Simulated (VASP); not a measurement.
# SrMg (R-3m) in VASP: notebook

One crystal, SrMg, is run at these levels: PBEsol; tasks: single point.

Everything below comes from runs of VASP 6.6.1. Logs are shortened: lines on timing, memory, paths and dates and some standing lists are left out, and cuts for length are marked.

### Step 1. The structure

It takes space group R-3m (No. 166, trigonal). Conventional cell: a = 4.084 Å, b = 4.084 Å, c = 16.567 Å, α = 90.00°, β = 90.00°, γ = 120.00°. Sr (site symmetry -3m) is surrounded by 6 Mg at 3.63 Å and 6 Sr at 4.08 Å. Around Mg (site symmetry -3m) lie 6 Sr at 3.63 Å and 6 Mg at 4.08 Å.

The cell comes from a database or a generator and needn't be the stable form of this composition.

### Step 2. Single point, PBEsol

INCAR reads:

```
  ALGO = Normal
  EDIFF = 1E-6
  ENCUT = 520
  GGA = PS
  ISIF = 2
  ISMEAR = 0
  LASPH = T
  LCHARG = T
  LELF = T
  LREAL = F
  LVHAR = T
  LWAVE = F
  NBANDS = 13
  NELM = 100
  PREC = Accurate
  SIGMA = 0.15
```

KPOINTS reads:

```
k-points
0
Gamma
  15 15 15
```

POSCAR reads:

```
SrMg
1.0
    2.0418069193      1.1788377745      5.5224155537
   -2.0418069193      1.1788377745      5.5224155537
    0.0000000000     -2.3576755490      5.5224155537
Sr Mg
1 1
Direct
    0.5000000000      0.5000000000      0.5000000000
    0.0000000000      0.0000000000      0.0000000000
```

Potentials or basis: VASP PAW PBE potentials, release 64 (Sr_sv, Mg).

Command:

```bash
$ cat potpaw_PBE.64/Sr_sv/POTCAR potpaw_PBE.64/Mg/POTCAR > POTCAR
$ mpirun -np 1 vasp_std > vasp.out
```

OUTCAR:

```text
EDIFF = 1E-6
   ENCUT = 520
   GGA = PS
   ISIF = 2
   ISMEAR = 0
   LASPH = T
   LREAL = F
   NELM = 100
   PREC = Accurate

 ion  position               nearest neighbor table
   1  0.500  0.500  0.500-   2 3.63   2 3.63   2 3.63   2 3.63   2 3.63   2 3.63
   2  0.000  0.000  0.000-   1 3.63   1 3.63   1 3.63   1 3.63   1 3.63   1 3.63

  LATTYP: Found a trigonal (rhomboedric) cell.
 ALAT       =     6.0046405006
 COS(alpha) =     0.7687480968

  Lattice vectors:

 A1 = (   2.0418069193,   1.1788377745,   5.5224155537)
 A2 = (  -2.0418069193,   1.1788377745,   5.5224155537)
 A3 = (   0.0000000000,  -2.3576755490,   5.5224155537)

Analysis of symmetry for initial positions (statically):
=====================================================================
 Subroutine PRICEL returns:
 Original cell was already a primitive cell.

 Routine SETGRP: Setting up the symmetry group for a
 trigonal (rhombohedral) supercell.

 Subroutine GETGRP returns: Found 12 space group operations
 (whereof 12 operations were pure point group operations)
 out of a pool of 12 trial point group operations.

The static configuration has the point symmetry D_3d.

Analysis of symmetry for dynamics (positions and initial velocities):
=====================================================================
 Subroutine PRICEL returns:
 Original cell was already a primitive cell.

 Routine SETGRP: Setting up the symmetry group for a
 trigonal (rhombohedral) supercell.

 Subroutine GETGRP returns: Found 12 space group operations
 (whereof 12 operations were pure point group operations)
 out of a pool of 12 trial point group operations.

The dynamic configuration has the point symmetry D_3d.

 Subroutine INISYM returns: Found 12 space group operations
 (whereof 12 operations are pure point group operations),
 and found     1 'primitive' translations

----------------------------------------------------------------------------------------

                                     Primitive cell

  volume of cell :      79.7534

  direct lattice vectors                    reciprocal lattice vectors
     2.041806919  1.178837775  5.522415554     0.244881137  0.141382190  0.060360060
    -2.041806919  1.178837775  5.522415554    -0.244881137  0.141382190  0.060360060
     0.000000000 -2.357675549  5.522415554     0.000000000 -0.282764381  0.060360060

  length of vectors
     6.004640501  6.004640501  6.004640501     0.289134972  0.289134972  0.289134972

  position of ions in fractional coordinates (direct lattice)
     0.500000000  0.500000000  0.500000000
     0.000000000  0.000000000  0.000000000

  ion indices of the primitive-cell ions
   primitive index   ion index
                 1           1
                 2           2

----------------------------------------------------------------------------------------

 KPOINTS: k-points

Automatic generation of k-mesh.
 Grid dimensions read from file:
 generate k-points for:   15   15   15

 Generating k-lattice:

  Cartesian coordinates                     Fractional coordinates (reciprocal lattice)
     0.016325409  0.009425479  0.004024004     0.066666667 -0.000000000 -0.000000000
    -0.016325409  0.009425479  0.004024004    -0.000000000  0.066666667 -0.000000000
     0.000000000 -0.018850959  0.004024004    -0.000000000 -0.000000000  0.066666667

  Length of vectors
     0.019275665  0.019275665  0.019275665

  Shift w.r.t. Gamma in fractional coordinates (k-lattice)
     0.000000000  0.000000000  0.000000000

 Subroutine IBZKPT returns following result:
 ===========================================

 Found    344 irreducible k-points:

 Following reciprocal coordinates:
            Coordinates               Weight
  0.000000  0.000000  0.000000      1.000000
  0.066667 -0.000000  0.000000      6.000000
  0.133333 -0.000000  0.000000      6.000000
  0.200000 -0.000000  0.000000      6.000000
  0.266667 -0.000000  0.000000      6.000000
  0.333333  0.000000  0.000000      6.000000
[... 16 lines left out ...]
  0.133333  0.133333  0.000000      6.000000
  0.200000  0.133333  0.000000     12.000000
 [... further k-points ...]
   k-points           NKPTS =    344   k-points in BZ     NKDIM =    344   number of bands    NBANDS=     13
   number of dos      NEDOS =    301   number of ions     NIONS =      2
   total plane-waves  NPLWV = 110592
   dimension x,y,z NGX =    48 NGY =   48 NGZ =   48
   dimension x,y,z NGXF=    96 NGYF=   96 NGZF=   96
   ions per type =               1   1
   NGX,Y,Z   is equivalent  to a cutoff of  13.29, 13.29, 13.29 a.u.
   NGXF,Y,Z  is equivalent  to a cutoff of  26.58, 26.58, 26.58 a.u.
 SYSTEM =  unknown system
   PREC   = accura    normal or accurate (medium, high low for compatibility)
   ISTART =      0    job   : 0-new  1-cont  2-samecut
   ICHARG =      2    charge: 1-file 2-atom 10-const
   ISPIN  =      1    spin polarized calculation?
   LNONCOLLINEAR =      F non collinear calculations
   LSORBIT =      F    spin-orbit coupling
   LASPH  =      T    aspherical Exc in radial PAW
   ENCUT  =  520.0 eV  38.22 Ry    6.18 a.u.  11.16 11.16 11.16*2*pi/ulx,y,z
   NELM   =    100;   NELMIN=  2; NELMDL= -5     # of ELM steps
   EDIFF  = 0.1E-05   stopping-criterion for ELM
   LREAL  =      F    real-space projection
   EDIFFG = 0.1E-04   stopping-criterion for IOM
   NSW    =      0    number of steps for IOM
   IBRION =     -1    ionic relax: 0-MD 1-quasi-New 2-CG
   NFREE  =      0    steps in history (QN), initial steepest desc. (CG)
   ISIF   =      2    stress and relaxation
   ISYM   =      2    0-nonsym 1-usesym 2-fastsym
   POTIM  = 0.5000    time-step for ionic-motion
   TEBEG  =    0.0;   TEEND  =   0.0 temperature during run
   PSTRESS=    0.0 pullay stress
   NELECT =      12.0000    total number of electrons
   NUPDOWN=      -1.0000    fix difference up-down
   EMIN   =  10.00;   EMAX   =-10.00  energy-range for DOS
   EFERMI =   0.00;   METHOD = LEGACY
   ISMEAR =     0;   SIGMA  =   0.15  broadening in eV -4-tet -1-fermi 0-gaus
   EFERMI_NEDOS =   21; number of points for ismear=-14 and -15
   IALGO  =     38    algorithm
   IMIX   =      4    mixing-type and parameters
     AMIX     =   0.40;   BMIX     =  1.00
     AMIX_MAG =   1.60;   BMIX_MAG =  1.00
  volume/ion in A,a.u.               =      39.88       269.10
  Fermi-wavevector in a.u.,A,eV,Ry     =   0.870734  1.645449 10.315637  0.758178
  Thomas-Fermi vector in A             =   1.989742
   LORBIT       =      0    0 simple, 1 ext, 2 COOP (PROOUT), +10 PAW based schemes
   GGA     = PS    functional components
   LHFCALC =     F    Hartree Fock is set to
   AEXX    =    0.0000 exact exchange contribution
   IVDW    =     0    specifies the selected vdW correction
   LEPSILON=     F    determine dielectric tensor
   LRPA    =     F    only Hartree local field effects (RPA)
 non-spin polarized calculation
 Gauss-broadening in eV      SIGMA  =   0.15
  energy-cutoff  :      520.00
  volume of cell :       79.75
 maximum number of plane-waves:      2187
 NGX is ok and might be reduce to    48
   NGX = 23   NGY = 23   NGZ = 23

 number of electron      12.0000000 magnetization

 Free energy of the ion-electron system (eV)
  ---------------------------------------------------
  ext. energy  EPLUGINS =         0.00000000
  ---------------------------------------------------
  free energy    TOTEN  =        -3.30345211 eV

  energy without entropy =       -3.27651956  energy(sigma->0) =       -3.28998584

 E-fermi :   1.4647     XC(G=0):  -7.7330

 val. band max:        1.4628623041   @ k =  -0.2000   0.2000   0.1333
 cond. band min:       1.4675328612   @ k =  -0.2000  -0.3333   0.0667
 fundamental gap:      0.0046705570
 Fermi energy:         1.4647185738

 k-point     1 :       0.0000    0.0000    0.0000
  band No.  band energies     occupation
      1     -34.5785      2.00000
      2     -16.6156      2.00000
      3     -16.4879      2.00000
      4     -16.4879      2.00000
      5      -3.1174      2.00000
      6       1.2136      1.98211
      7       2.0876      0.00000
      8       4.2342      0.00000
      9       4.2342      0.00000
     10       5.4957      0.00000
     11       5.4957      0.00000
     12       7.7528      0.00000
     13       7.9826      0.00000

 k-point     2 :       0.0667   -0.0000    0.0000
  band No.  band energies     occupation
      1     -34.5777      2.00000
      2     -16.6141      2.00000
      3     -16.4989      2.00000
      4     -16.4904      2.00000
      5      -3.0531      2.00000
      6       1.2553      1.95172
      7       2.0971      0.00000
      8       4.0964      0.00000
      9       4.3041      0.00000
     10       5.3892      0.00000
     11       5.4313      0.00000
     12       7.4576      0.00000
     13       7.9640      0.00000

 k-point     3 :       0.1333   -0.0000    0.0000
  band No.  band energies     occupation
      1     -34.5755      2.00000
      2     -16.6097      2.00000
      3     -16.5296      2.00000
      4     -16.4975      2.00000
      5      -2.8626      2.00000
      6       1.3534      1.70621
      7       2.1520      0.00000
      8       3.7376      0.00000
      9       4.5116      0.00000
     10       5.1321      0.00000
     11       5.1806      0.00000
     12       7.0105      0.00000
     13       7.9295      0.00000
[... 305 lines left out ...]
 k-point    23 :       0.1333    0.1333    0.0000
  band No.  band energies     occupation
      1     -34.5755      2.00000
      2     -16.6101      2.00000
      3     -16.5295      2.00000
      4     -16.4975      2.00000
      5      -2.8300      2.00000
      6       1.1233      1.99871
      7       2.3418      0.00000
      8       3.7893      0.00000
      9       4.4729      0.00000
     10       4.9895      0.00000
     11       5.3207      0.00000
     12       7.1191      0.00000
     13       7.9525      0.00000

 k-point    24 :       0.2000    0.1333    0.0000
  band No.  band energies     occupation
      1     -34.5736      2.00000
      2     -16.6063      2.00000
      3     -16.5560      2.00000
      4     -16.5053      2.00000
      5      -2.6286      2.00000
      6       1.1274      1.99853
      7       2.4529      0.00000
      8       3.5305      0.00000
      9       4.6311      0.00000
     10       4.6687      0.00000
     11       5.2007      0.00000
     12       6.8597      0.00000
     13       7.8965      0.00000

 [... further k-points ...]
[... 5 lines left out ...]
  --------------------------------------------------------------------------------------
  -------------------------------------------------------------------------------------
  Total       -0.4427165     -0.4427165     -0.0433341      0.0000000     -0.0000000      0.0000000
  in kB       -8.8937985     -8.8937985     -0.8705453      0.0000000     -0.0000000      0.0000000
  external PRESSURE =      -6.2193808 kB  Pullay stress =       0.0000000 kB

 VOLUME and BASIS-vectors are now :
 -----------------------------------------------------------------------------
  energy-cutoff  :      520.00
  volume of cell :       79.75
      direct lattice vectors                 reciprocal lattice vectors
     2.041806919  1.178837775  5.522415554     0.244881137  0.141382190  0.060360060
    -2.041806919  1.178837775  5.522415554    -0.244881137  0.141382190  0.060360060
     0.000000000 -2.357675549  5.522415554     0.000000000 -0.282764381  0.060360060

 POSITION                                       TOTAL-FORCE (eV/Angst)
 -----------------------------------------------------------------------------------
      0.00000      0.00000      8.28362        -0.000000      0.000000      0.000000
      0.00000      0.00000      0.00000         0.000000     -0.000000     -0.000000
 -----------------------------------------------------------------------------------
    total drift:                                0.000000      0.000000     -0.000000

  FREE ENERGIE OF THE ION-ELECTRON SYSTEM (eV)
  ---------------------------------------------------
  free  energy   TOTEN  =        -3.3034521106 eV

  energy  without entropy=       -3.2765195649  energy(sigma->0) =       -3.28998584
```

Run time: 3.7 min. Hardware: 1 thread of Intel Xeon 6975P-C (Granite Rapids), shared host; peak memory 0.63 GiB.

What came out:

```
Free energy            : -3.3035 eV
Pressure               : -0.6 GPa
Band gap on the k mesh : none (metal or under the smearing width)
```

Stress tensor (GPa, compression positive):
```
-0.89  0.00  0.00
 0.00 -0.89  0.00
 0.00  0.00 -0.09
```

Levels at points of the mesh, in eV from the Fermi level:
```csv
k point,band 2,band 3,band 4,band 5,band 6,band 7,band 8,band 9,band 10,band 11
"(0.00, 0.00, 0.00)",-18.08,-17.95,-17.95,-4.58,-0.25,0.62,2.77,2.77,4.03,4.03
```

Caveat: the PAW data sets were made with another functional, which shifts forces and pressure a little.

### Step 3. Single point, PBEsol

INCAR reads:

```
PREC = Accurate
ENCUT = 520
EDIFF = 1E-6
ISMEAR = 0
SIGMA = 0.15
LREAL = F
LASPH = T
NELM = 100
ALGO = Normal
ISIF = 2
LWAVE = F
LCHARG = T
GGA = PS
LELF = T
LVHAR = T
NBANDS = 13
```

KPOINTS reads:

```
regular mesh
0
Gamma
  15 15 15
```

POSCAR is that of step 2.

Potentials or basis: VASP PAW PBE potentials, release 64 (Sr_sv, Mg).

Command:

```bash
$ cat potpaw_PBE.64/Sr_sv/POTCAR potpaw_PBE.64/Mg/POTCAR > POTCAR
$ mpirun -np 1 vasp_std > vasp.out
```

OUTCAR:

```text
PREC = Accurate
   ENCUT = 520
   EDIFF = 1E-6
   ISMEAR = 0
   LREAL = F
   LASPH = T
   NELM = 100
   ISIF = 2
   GGA = PS

 ion  position               nearest neighbor table
   1  0.500  0.500  0.500-   2 3.63   2 3.63   2 3.63   2 3.63   2 3.63   2 3.63
   2  0.000  0.000  0.000-   1 3.63   1 3.63   1 3.63   1 3.63   1 3.63   1 3.63

  LATTYP: Found a trigonal (rhomboedric) cell.
 ALAT       =     6.0046405006
 COS(alpha) =     0.7687480968

  Lattice vectors:

 A1 = (   2.0418069193,   1.1788377745,   5.5224155537)
 A2 = (  -2.0418069193,   1.1788377745,   5.5224155537)
 A3 = (   0.0000000000,  -2.3576755490,   5.5224155537)

Analysis of symmetry for initial positions (statically):
=====================================================================
 Subroutine PRICEL returns:
 Original cell was already a primitive cell.

 Routine SETGRP: Setting up the symmetry group for a
 trigonal (rhombohedral) supercell.

 Subroutine GETGRP returns: Found 12 space group operations
 (whereof 12 operations were pure point group operations)
 out of a pool of 12 trial point group operations.

[... 168 lines left out ...]
 fundamental gap:      0.0046705570
 Fermi energy:         1.4647185738

 k-point     1 :       0.0000    0.0000    0.0000
  band No.  band energies     occupation
      1     -34.5785      2.00000
      2     -16.6156      2.00000
      3     -16.4879      2.00000
      4     -16.4879      2.00000
      5      -3.1174      2.00000
      6       1.2136      1.98211
      7       2.0876      0.00000
      8       4.2342      0.00000
      9       4.2342      0.00000
     10       5.4957      0.00000
     11       5.4957      0.00000
     12       7.7528      0.00000
     13       7.9826      0.00000
[... 354 lines left out ...]
  band No.  band energies     occupation
      1     -34.5736      2.00000
      2     -16.6063      2.00000
      3     -16.5560      2.00000
      4     -16.5053      2.00000
      5      -2.6286      2.00000
      6       1.1274      1.99853
      7       2.4529      0.00000
      8       3.5305      0.00000
      9       4.6311      0.00000
     10       4.6687      0.00000
     11       5.2007      0.00000
     12       6.8597      0.00000
     13       7.8965      0.00000

 [... further k-points ...]
[... 5 lines left out ...]
  --------------------------------------------------------------------------------------
  -------------------------------------------------------------------------------------
  Total       -0.4427165     -0.4427165     -0.0433341      0.0000000     -0.0000000      0.0000000
  in kB       -8.8937985     -8.8937985     -0.8705453      0.0000000     -0.0000000      0.0000000
  external PRESSURE =      -6.2193808 kB  Pullay stress =       0.0000000 kB

 VOLUME and BASIS-vectors are now :
 -----------------------------------------------------------------------------
  energy-cutoff  :      520.00
  volume of cell :       79.75
      direct lattice vectors                 reciprocal lattice vectors
     2.041806919  1.178837775  5.522415554     0.244881137  0.141382190  0.060360060
    -2.041806919  1.178837775  5.522415554    -0.244881137  0.141382190  0.060360060
     0.000000000 -2.357675549  5.522415554     0.000000000 -0.282764381  0.060360060

 POSITION                                       TOTAL-FORCE (eV/Angst)
 -----------------------------------------------------------------------------------
      0.00000      0.00000      8.28362        -0.000000      0.000000      0.000000
      0.00000      0.00000      0.00000         0.000000     -0.000000     -0.000000
 -----------------------------------------------------------------------------------
    total drift:                                0.000000      0.000000     -0.000000

  FREE ENERGIE OF THE ION-ELECTRON SYSTEM (eV)
  ---------------------------------------------------
  free  energy   TOTEN  =        -3.3034521106 eV

  energy  without entropy=       -3.2765195649  energy(sigma->0) =       -3.28998584
```

OSZICAR:

```text
N       E                     dE             d eps       ncg     rms          rms(c)
DAV:   1     0.477569076943E+02    0.47757E+02   -0.53623E+03  8976   0.738E+02
DAV:   2     0.191735157363E+00   -0.47565E+02   -0.46292E+02 11003   0.159E+02
DAV:   3    -0.326091927602E+01   -0.34527E+01   -0.34269E+01 16179   0.324E+01
DAV:   4    -0.335263586858E+01   -0.91717E-01   -0.91623E-01 11467   0.443E+00
DAV:   5    -0.335471032657E+01   -0.20745E-02   -0.20742E-02 13768   0.563E-01    0.160E+01
DAV:   6    -0.331145447850E+01    0.43256E-01   -0.74243E-02 11151   0.125E+00    0.832E+00
DAV:   7    -0.330458839917E+01    0.68661E-02   -0.47533E-02 11817   0.127E+00    0.645E-01
DAV:   8    -0.330339667625E+01    0.11917E-02   -0.62574E-03 10844   0.391E-01    0.205E-01
DAV:   9    -0.330344284418E+01   -0.46168E-04   -0.30021E-04 12210   0.103E-01    0.449E-02
DAV:  10    -0.330344959221E+01   -0.67480E-05   -0.45627E-05 12840   0.268E-02    0.162E-02
DAV:  11    -0.330345227014E+01   -0.26779E-05   -0.19950E-06 11507   0.120E-02    0.102E-02
DAV:  12    -0.330345211058E+01    0.15956E-06   -0.16347E-07  6767   0.280E-03
   1 F= -.33034521E+01 E0= -.32899858E+01  d E =-.269325E-01
```

stdout:

```text
POSCAR found type information on POSCAR SrMg
 POSCAR found :  2 types and       2 ions
 scaLAPACK will be used
 -----------------------------------------------------------------------------
|                                                                             |
|                                                                             |
|     You enforced a specific xc type in the INCAR file but a different       |
|     I HOPE YOU KNOW WHAT YOU ARE DOING!                                     |
|                                                                             |
 -----------------------------------------------------------------------------

 LDA part: xc-table for (Slater+PW92), standard interpolation
 POSCAR, INCAR and KPOINTS ok, starting setup
 FFT: planning ... GRIDC
 FFT: planning ... GRID_SOFT
 FFT: planning ... GRID
 WAVECAR not read
 entering main loop
```

Run time: 3.6 min. Hardware: 1 thread of Intel Xeon 6975P-C (Granite Rapids), shared host; peak memory 0.63 GiB.

Results:

```
Free energy            : -3.3035 eV
Pressure               : -0.6 GPa
Band gap on the k mesh : none (metal or under the smearing width)
```

Caveat: the PAW data sets were made with another functional, which shifts forces and pressure a little.
